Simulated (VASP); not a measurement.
A run of VASP 6.6.1:

INCAR

```
PREC = Accurate ; ENCUT = 520
EDIFF = 1E-6 ; ISMEAR = 0
SIGMA = 0.1 ; LREAL = False
LASPH = True ; NELM = 100
ALGO = Normal ; ISIF = 2
LWAVE = False ; LCHARG = True
GGA = PE ; LELF = True
LVHAR = True ; NBANDS = 29
```

Contents of KPOINTS:

```
Automatic mesh
0
Gamma
  6 6 4
```

The input POSCAR:

```
HfAu
1.0
    3.4838630000      0.0000000000      0.0000000000
    0.0000000000      3.4838630000      0.0000000000
    0.0000000000      0.0000000000      6.3205220000
Hf Au
2 2
Direct
    0.0000000000      0.5000000000      0.8515800000
    0.5000000000      0.0000000000      0.1484200000
    0.0000000000      0.5000000000      0.3714340000
    0.5000000000      0.0000000000      0.6285660000
```

Potentials or basis: VASP PAW PBE potentials, release 64 (Hf_pv, Au).

Run with:

```bash
$ cat potpaw_PBE.64/Hf_pv/POTCAR potpaw_PBE.64/Au/POTCAR > POTCAR
$ mpirun -np 1 vasp_std > vasp.out
```

Hardware: 1 thread of Intel(R) Xeon(R) 6975P-C (Granite Rapids) (shared host).

Q: Estimate the wall time of this run.

A: It took 32 s on 1 thread of Intel(R) Xeon(R) 6975P-C (Granite Rapids), with other jobs on the host, peak memory 0.21 GiB. Counts: scf iterations 14, k points 30.
